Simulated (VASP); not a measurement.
# ZnIr (P-6m2) in VASP: further runs

Runs on ZnIr. Level: PBEsol. Tasks: single point.

All numbers are computed with VASP 6.6.1; they aren't measurements. Logs are shortened: lines on timing, memory, paths and dates and some standing lists are left out, and cuts for length are marked.

### 1 The cell of the first run

Symmetry: P-6m2, No. 187, hexagonal system. Conventional cell: a = 2.690 Å, b = 2.690 Å, c = 4.437 Å, α = 90.00°, β = 90.00°, γ = 120.00°. Zn (site symmetry -6m2) has 6 Zn at 2.69 Å and 6 Ir at 2.71 Å within 3.5 Å. Within 3.5 Å of Ir (site symmetry -6m2) lie 6 Ir at 2.69 Å and 6 Zn at 2.71 Å.

### 2 Single point, PBEsol

Contents of INCAR:

```
  PREC = Accurate
  ENCUT = 520
  EDIFF = 1E-6
  ISMEAR = 0
  SIGMA = 0.15
  LREAL = F
  LASPH = T
  NELM = 100
  ALGO = Normal
  ISIF = 2
  LWAVE = F
  LCHARG = T
  GGA = PS
  LELF = T
  LVHAR = T
  NBANDS = 18
```

Contents of KPOINTS:

```
Automatic mesh
0
Gamma
  21 21 12
```

Contents of POSCAR:

```
ZnIr
1.0
    2.6903347435      0.0000000000      0.0000000000
   -1.3451673717      2.3298982325      0.0000000000
    0.0000000000      0.0000000000      4.4370207354
Zn Ir
1 1
Direct
    0.6666666667      0.3333333333      0.5000000000
    0.0000000000      0.0000000000      0.0000000000
```

Potentials or basis: VASP PAW PBE potentials, release 64 (Zn, Ir).

Started as:

```bash
$ cat potpaw_PBE.64/Zn/POTCAR potpaw_PBE.64/Ir/POTCAR > POTCAR
$ mpirun -np 1 vasp_std > vasp.out
```

OUTCAR:

```text
PREC = Accurate
   ENCUT = 520
   EDIFF = 1E-6
   ISMEAR = 0
   LREAL = F
   LASPH = T
   NELM = 100
   ISIF = 2
   GGA = PS

 ion  position               nearest neighbor table
   1  0.667  0.333  0.500-   2 2.71   2 2.71   2 2.71   2 2.71   2 2.71   2 2.71
   2  0.000  0.000  0.000-   1 2.71   1 2.71   1 2.71   1 2.71   1 2.71   1 2.71

  LATTYP: Found a hexagonal cell.
 ALAT       =     2.6903347435
 C/A-ratio  =     1.6492448555

  Lattice vectors:

 A1 = (   2.6903347435,   0.0000000000,   0.0000000000)
 A2 = (  -1.3451673717,   2.3298982325,   0.0000000000)
 A3 = (   0.0000000000,   0.0000000000,   4.4370207354)

Analysis of symmetry for initial positions (statically):
=====================================================================
 Subroutine PRICEL returns:
 Original cell was already a primitive cell.

 Routine SETGRP: Setting up the symmetry group for a
 hexagonal supercell.

 Subroutine GETGRP returns: Found 12 space group operations
 (whereof 12 operations were pure point group operations)
 out of a pool of 24 trial point group operations.

The static configuration has the point symmetry D_3h.

Analysis of symmetry for dynamics (positions and initial velocities):
=====================================================================
 Subroutine PRICEL returns:
 Original cell was already a primitive cell.

 Routine SETGRP: Setting up the symmetry group for a
 hexagonal supercell.

 Subroutine GETGRP returns: Found 12 space group operations
 (whereof 12 operations were pure point group operations)
 out of a pool of 24 trial point group operations.

The dynamic configuration has the point symmetry D_3h.

 Subroutine INISYM returns: Found 12 space group operations
 (whereof 12 operations are pure point group operations),
 and found     1 'primitive' translations

----------------------------------------------------------------------------------------

                                     Primitive cell

  volume of cell :      27.8122

  direct lattice vectors                    reciprocal lattice vectors
     2.690334743  0.000000000  0.000000000     0.371700957  0.214601648  0.000000000
    -1.345167372  2.329898233  0.000000000     0.000000000  0.429203296  0.000000000
     0.000000000  0.000000000  4.437020735     0.000000000  0.000000000  0.225376454

  length of vectors
     2.690334743  2.690334743  4.437020735     0.429203296  0.429203296  0.225376454

  position of ions in fractional coordinates (direct lattice)
     0.666666667  0.333333333  0.500000000
     0.000000000  0.000000000  0.000000000

  ion indices of the primitive-cell ions
   primitive index   ion index
                 1           1
                 2           2

----------------------------------------------------------------------------------------

 KPOINTS: Automatic mesh

Automatic generation of k-mesh.
 Grid dimensions read from file:
 generate k-points for:   21   21   12

 Generating k-lattice:

  Cartesian coordinates                     Fractional coordinates (reciprocal lattice)
     0.017700046  0.010219126  0.000000000     0.047619048  0.000000000  0.000000000
     0.000000000  0.020438252  0.000000000     0.000000000  0.047619048  0.000000000
     0.000000000  0.000000000  0.018781371     0.000000000  0.000000000  0.083333333

  Length of vectors
     0.020438252  0.020438252  0.018781371

  Shift w.r.t. Gamma in fractional coordinates (k-lattice)
     0.000000000  0.000000000  0.000000000

 Subroutine IBZKPT returns following result:
 ===========================================

 Found    336 irreducible k-points:

 Following reciprocal coordinates:
            Coordinates               Weight
  0.000000  0.000000  0.000000      1.000000
  0.047619  0.000000  0.000000      6.000000
  0.095238 -0.000000  0.000000      6.000000
  0.142857  0.000000  0.000000      6.000000
  0.190476 -0.000000  0.000000      6.000000
  0.238095 -0.000000  0.000000      6.000000
[... 16 lines left out ...]
  0.142857  0.095238  0.000000     12.000000
  0.190476  0.095238  0.000000     12.000000
 [... further k-points ...]
   k-points           NKPTS =    336   k-points in BZ     NKDIM =    336   number of bands    NBANDS=     18
   number of dos      NEDOS =    301   number of ions     NIONS =      2
   total plane-waves  NPLWV =  14400
   dimension x,y,z NGX =    20 NGY =   20 NGZ =   36
   dimension x,y,z NGXF=    40 NGYF=   40 NGZF=   72
   ions per type =               1   1
   NGX,Y,Z   is equivalent  to a cutoff of  12.36, 12.36, 13.49 a.u.
   NGXF,Y,Z  is equivalent  to a cutoff of  24.72, 24.72, 26.98 a.u.
 SYSTEM =  unknown system
   PREC   = accura    normal or accurate (medium, high low for compatibility)
   ISTART =      0    job   : 0-new  1-cont  2-samecut
   ICHARG =      2    charge: 1-file 2-atom 10-const
   ISPIN  =      1    spin polarized calculation?
   LNONCOLLINEAR =      F non collinear calculations
   LSORBIT =      F    spin-orbit coupling
   LASPH  =      T    aspherical Exc in radial PAW
   ENCUT  =  520.0 eV  38.22 Ry    6.18 a.u.   5.00  5.00  8.25*2*pi/ulx,y,z
   NELM   =    100;   NELMIN=  2; NELMDL= -5     # of ELM steps
   EDIFF  = 0.1E-05   stopping-criterion for ELM
   LREAL  =      F    real-space projection
   EDIFFG = 0.1E-04   stopping-criterion for IOM
   NSW    =      0    number of steps for IOM
   IBRION =     -1    ionic relax: 0-MD 1-quasi-New 2-CG
   NFREE  =      0    steps in history (QN), initial steepest desc. (CG)
   ISIF   =      2    stress and relaxation
   ISYM   =      2    0-nonsym 1-usesym 2-fastsym
   POTIM  = 0.5000    time-step for ionic-motion
   TEBEG  =    0.0;   TEEND  =   0.0 temperature during run
   PSTRESS=    0.0 pullay stress
   NELECT =      21.0000    total number of electrons
   NUPDOWN=      -1.0000    fix difference up-down
   EMIN   =  10.00;   EMAX   =-10.00  energy-range for DOS
   EFERMI =   0.00;   METHOD = LEGACY
   ISMEAR =     0;   SIGMA  =   0.15  broadening in eV -4-tet -1-fermi 0-gaus
   EFERMI_NEDOS =   21; number of points for ismear=-14 and -15
   IALGO  =     38    algorithm
   IMIX   =      4    mixing-type and parameters
     AMIX     =   0.40;   BMIX     =  1.00
     AMIX_MAG =   1.60;   BMIX_MAG =  1.00
  volume/ion in A,a.u.               =      13.91        93.84
  Fermi-wavevector in a.u.,A,eV,Ry     =   1.490744  2.817097 30.236460  2.222317
  Thomas-Fermi vector in A             =   2.603487
   LORBIT       =      0    0 simple, 1 ext, 2 COOP (PROOUT), +10 PAW based schemes
   GGA     = PS    functional components
   LHFCALC =     F    Hartree Fock is set to
   AEXX    =    0.0000 exact exchange contribution
   IVDW    =     0    specifies the selected vdW correction
   LEPSILON=     F    determine dielectric tensor
   LRPA    =     F    only Hartree local field effects (RPA)
 non-spin polarized calculation
 Gauss-broadening in eV      SIGMA  =   0.15
  energy-cutoff  :      520.00
  volume of cell :       27.81
 maximum number of plane-waves:       769
 NGX is ok and might be reduce to    20
   NGX =  9   NGY =  9   NGZ = 17

 number of electron      20.9999998 magnetization

 Free energy of the ion-electron system (eV)
  ---------------------------------------------------
  ext. energy  EPLUGINS =         0.00000000
  ---------------------------------------------------
  free energy    TOTEN  =       -11.64454869 eV

  energy without entropy =      -11.62728528  energy(sigma->0) =      -11.63591699

 E-fermi :   6.4832     XC(G=0): -13.2111

 val. band max:        6.4807894248   @ k =   0.2381   0.2381   0.4167
 cond. band min:       6.4861773632   @ k =   0.0952  -0.0000   0.3333
 fundamental gap:      0.0053879384
 Fermi energy:         6.4832490285

 k-point     1 :       0.0000    0.0000    0.0000
  band No.  band energies     occupation
      1      -4.2293      2.00000
      2      -1.6595      2.00000
      3      -0.8526      2.00000
      4      -0.8526      2.00000
      5      -0.3775      2.00000
      6      -0.3775      2.00000
[... 10 lines left out ...]
     17      25.0996      0.00000
     18      26.9055      0.00000

 k-point     2 :       0.0476    0.0000    0.0000
  band No.  band energies     occupation
      1      -4.1518      2.00000
      2      -1.6253      2.00000
      3      -0.8631      2.00000
      4      -0.8373      2.00000
      5      -0.3976      2.00000
      6      -0.3820      2.00000
[... 10 lines left out ...]
     17      25.2109      0.00000
     18      26.3606      0.00000

 k-point     3 :       0.0952   -0.0000    0.0000
  band No.  band energies     occupation
      1      -3.9233      2.00000
      2      -1.5325      2.00000
      3      -0.8909      2.00000
      4      -0.7924      2.00000
      5      -0.4557      2.00000
      6      -0.3952      2.00000
[... 10 lines left out ...]
     17      25.5217      0.00000
     18      26.2074      0.00000

 k-point     4 :       0.1429    0.0000    0.0000
  band No.  band energies     occupation
      1      -3.5560      2.00000
      2      -1.4095      2.00000
      3      -0.9231      2.00000
      4      -0.7213      2.00000
      5      -0.5458      2.00000
      6      -0.4159      2.00000
[... 375 lines left out ...]
      4      -0.6623      2.00000
      5      -0.5905      2.00000
      6      -0.4340      2.00000
[... 10 lines left out ...]
     17      24.7563      0.00000
     18      26.2650      0.00000

 k-point    23 :       0.1429    0.0952    0.0000
  band No.  band energies     occupation
      1      -2.8669      2.00000
      2      -1.2339      2.00000
      3      -0.9974      2.00000
      4      -0.6923      2.00000
      5      -0.5505      2.00000
      6      -0.4661      2.00000
[... 10 lines left out ...]
     17      25.1916      0.00000
     18      26.6392      0.00000

 k-point    24 :       0.1905    0.0952    0.0000
  band No.  band energies     occupation
      1      -2.3200      2.00000
      2      -1.1902      2.00000
      3      -0.9621      2.00000
      4      -0.8060      2.00000
      5      -0.5022      2.00000
      6      -0.4098      2.00000
[... 10 lines left out ...]
     17      25.3780      0.00000
     18      26.2924      0.00000

 [... further k-points ...]
[... 5 lines left out ...]
  --------------------------------------------------------------------------------------
  -------------------------------------------------------------------------------------
  Total        0.8302645      0.8302645     -2.4721398      0.0000000     -0.0000000      0.0000000
  in kB       47.8291146     47.8291146   -142.4127514      0.0000000     -0.0000000      0.0000000
  external PRESSURE =     -15.5848407 kB  Pullay stress =       0.0000000 kB

 VOLUME and BASIS-vectors are now :
 -----------------------------------------------------------------------------
  energy-cutoff  :      520.00
  volume of cell :       27.81
      direct lattice vectors                 reciprocal lattice vectors
     2.690334743  0.000000000  0.000000000     0.371700957  0.214601648  0.000000000
    -1.345167372  2.329898233  0.000000000     0.000000000  0.429203296  0.000000000
     0.000000000  0.000000000  4.437020735     0.000000000  0.000000000  0.225376454

 POSITION                                       TOTAL-FORCE (eV/Angst)
 -----------------------------------------------------------------------------------
      1.34517      0.77663      2.21851        -0.000000     -0.000000      0.000000
      0.00000      0.00000      0.00000         0.000000      0.000000      0.000000
 -----------------------------------------------------------------------------------
    total drift:                                0.000001     -0.000001      0.000000

  FREE ENERGIE OF THE ION-ELECTRON SYSTEM (eV)
  ---------------------------------------------------
  free  energy   TOTEN  =       -11.6445486910 eV

  energy  without entropy=      -11.6272852835  energy(sigma->0) =      -11.63591699
```

Run time: 70 s. Hardware: 1 thread of Intel Xeon Platinum 8488C (Sapphire Rapids), shared host; peak memory 0.29 GiB.

What came out:

```yaml
Free_energy: -11.6445 eV
Pressure: -1.6 GPa
```

Levels at points of the mesh, in eV from the Fermi level:
```csv
k point,band 8,band 9,band 10,band 11,band 12,band 13
"(0.00, 0.00, 0.00)",-2.82,-2.82,-1.75,0.13,0.13,3.75
"(0.00, 0.00, 0.50)",-4.01,-2.74,-2.74,0.09,0.09,9.63
```

Caveat: the PAW data sets were made with another functional, which shifts forces and pressure a little; spin-orbit coupling is left out, which moves the levels of the heavy elements.

### 3 Single point, PBEsol

Contents of INCAR:

```
PREC = Accurate
ENCUT = 520
EDIFF = 1E-6
ISMEAR = 0
SIGMA = 0.15
LREAL = False
LASPH = True
NELM = 100
ALGO = Normal
ISIF = 2
LWAVE = False
LCHARG = False
GGA = PS
NBANDS = 18
```

KPOINTS is that of step 2.

Contents of POSCAR:

```
ZnIr
1.0
    2.8554503041      0.0000000000      0.0000000000
   -1.4277251521      2.4728925026      0.0000000000
    0.0000000000      0.0000000000      3.9387179876
Zn Ir
1 1
Direct
    0.6666666667      0.3333333333      0.5000000000
    0.0000000000      0.0000000000      0.0000000000
```

Potentials or basis: VASP PAW PBE potentials, release 64 (Zn, Ir).

Started as:

```bash
$ cat potpaw_PBE.64/Zn/POTCAR potpaw_PBE.64/Ir/POTCAR > POTCAR
$ mpirun -np 1 vasp_std > vasp.out
```

It took 56 s on 1 thread of Intel Xeon Platinum 8488C (Sapphire Rapids), shared host; peak memory 0.3 GiB.

It converged, with:

```yaml
Free_energy: -11.6479 eV
Pressure: -1.3 GPa
```

Stress tensor (GPa, compression positive):
```
-7.38  0.00  0.00
 0.00 -7.38  0.00
 0.00  0.00 10.90
```

Levels at points of the mesh, in eV from the Fermi level:
| k point | band 6 | band 7 | band 8 | band 9 | band 10 | band 11 | band 12 | band 13 | band 14 | band 15 |
| --- | --- | --- | --- | --- | --- | --- | --- | --- | --- | --- |
| (0.00, 0.00, 0.00) | -6.64 | -4.30 | -2.54 | -2.54 | -0.20 | -0.20 | 0.33 | 7.12 | 14.38 | 15.60 |
| (0.00, 0.00, 0.50) | -6.70 | -6.41 | -2.59 | -2.25 | -2.25 | -0.35 | -0.35 | 13.51 | 14.47 | 15.23 |

Caveat: the PAW data sets were made with another functional, which shifts forces and pressure a little; spin-orbit coupling is left out, which moves the levels of the heavy elements.

### 4 Single point, PBEsol

Contents of INCAR:

```
SYSTEM = ZnIr
ALGO = Fast
EDIFF = 1E-6
ENCUT = 520
GGA = PS
ISIF = 2
ISMEAR = 0
LASPH = .TRUE.
LCHARG = .FALSE.
LREAL = .FALSE.
LWAVE = .FALSE.
NBANDS = 18
NELM = 80
PREC = Accurate
SIGMA = 0.15
```

Contents of KPOINTS:

```
k-points
0
G
  21 21 12
  0 0 0
```

Contents of POSCAR:

```
ZnIr
1.0
    2.8152273364      0.0000000000      0.0000000000
   -1.4076136682      2.4380583908      0.0000000000
    0.0000000000      0.0000000000      4.0520720306
Zn Ir
1 1
Direct
    0.6666666667      0.3333333333      0.5000000000
    0.0000000000      0.0000000000      0.0000000000
```

Potentials or basis: VASP PAW PBE potentials, release 64 (Zn, Ir).

Started as:

```bash
$ cat potpaw_PBE.64/Zn/POTCAR potpaw_PBE.64/Ir/POTCAR > POTCAR
$ mpirun -np 1 vasp_std > vasp.out
```

OUTCAR:

```text
SYSTEM = ZnIr
   EDIFF = 1E-6
   ENCUT = 520
   GGA = PS
   ISIF = 2
   ISMEAR = 0
   LASPH = .TRUE.
   LREAL = .FALSE.
   NELM = 80
   PREC = Accurate

 ion  position               nearest neighbor table
   1  0.667  0.333  0.500-   2 2.60   2 2.60   2 2.60   2 2.60   2 2.60   2 2.60
   2  0.000  0.000  0.000-   1 2.60   1 2.60   1 2.60   1 2.60   1 2.60   1 2.60

  LATTYP: Found a hexagonal cell.
 ALAT       =     2.8152273364
 C/A-ratio  =     1.4393409648

  Lattice vectors:

 A1 = (   2.8152273364,   0.0000000000,   0.0000000000)
 A2 = (  -1.4076136682,   2.4380583908,   0.0000000000)
[... 192 lines left out ...]
      6      -0.4500      2.00000
[... 481 lines left out ...]
      5      -0.5817      2.00000
      6      -0.3722      2.00000
[... 10 lines left out ...]
     17      23.9312      0.00000
     18      25.7178      0.00000

 [... further k-points ...]
[... 5 lines left out ...]
  --------------------------------------------------------------------------------------
  -------------------------------------------------------------------------------------
  Total       -1.0050666     -1.0050666      0.7206718      0.0000000      0.0000000      0.0000000
  in kB      -57.8989484    -57.8989484     41.5157949      0.0000000      0.0000000      0.0000000
  external PRESSURE =     -24.7607006 kB  Pullay stress =       0.0000000 kB

 VOLUME and BASIS-vectors are now :
 -----------------------------------------------------------------------------
  energy-cutoff  :      520.00
  volume of cell :       27.81
      direct lattice vectors                 reciprocal lattice vectors
     2.815227336  0.000000000  0.000000000     0.355211100  0.205081224  0.000000000
    -1.407613668  2.438058391  0.000000000     0.000000000  0.410162449  0.000000000
     0.000000000  0.000000000  4.052072031     0.000000000  0.000000000  0.246787321

 POSITION                                       TOTAL-FORCE (eV/Angst)
 -----------------------------------------------------------------------------------
      1.40761      0.81269      2.02604         0.000000     -0.000000      0.000000
      0.00000      0.00000      0.00000         0.000000      0.000000      0.000000
 -----------------------------------------------------------------------------------
    total drift:                               -0.000000      0.000000      0.000000

  FREE ENERGIE OF THE ION-ELECTRON SYSTEM (eV)
  ---------------------------------------------------
  free  energy   TOTEN  =       -11.7178394619 eV

  energy  without entropy=      -11.7067205768  energy(sigma->0) =      -11.71228002
```

Run time: 52 s. Hardware: 1 thread of Intel Xeon 6975P-C (Granite Rapids), shared host; peak memory 0.29 GiB.

Results:

```
Free energy : -11.7178 eV
Pressure    : -2.5 GPa
```

Levels at points of the mesh, in eV from the Fermi level:
| k point | band 7 | band 8 | band 9 | band 10 | band 11 | band 12 | band 13 | band 14 |
| --- | --- | --- | --- | --- | --- | --- | --- | --- |
| (0.00, 0.00, 0.00) | -4.60 | -2.57 | -2.57 | -0.20 | -0.12 | -0.12 | 6.32 | 14.70 |
| (0.00, 0.00, 0.50) | -6.56 | -2.92 | -2.34 | -2.34 | -0.23 | -0.23 | 12.70 | 14.72 |

Caveat: the PAW data sets were made with another functional, which shifts forces and pressure a little; spin-orbit coupling is left out, which moves the levels of the heavy elements.

### 5 Summary

```csv
cell,gap on the mesh (eV),pressure (GPa)
"a = 2.690, b = 2.690, c = 4.437 Å, angles 90.0, 90.0, 120.0°, 2 atoms",none,-1.6
"a = 2.855, b = 2.855, c = 3.939 Å, angles 90.0, 90.0, 120.0°, 2 atoms",none,-1.3
"a = 2.815, b = 2.815, c = 4.052 Å, angles 90.0, 90.0, 120.0°, 2 atoms",none,-2.5
```

Alike in all rows: task single point; level PBEsol; potentials or basis VASP PAW PBE potentials, release 64 (Zn, Ir); no spin polarisation; k mesh 21 × 21 × 12; cutoff (eV) 520; smearing gaussian 0.15 eV.

Caveats: the PAW data sets were made with another functional, which shifts forces and pressure a little; spin-orbit coupling is left out, which moves the levels of the heavy elements.

Total energies depend on the potentials used, so only differences within one code and one set of settings carry meaning.
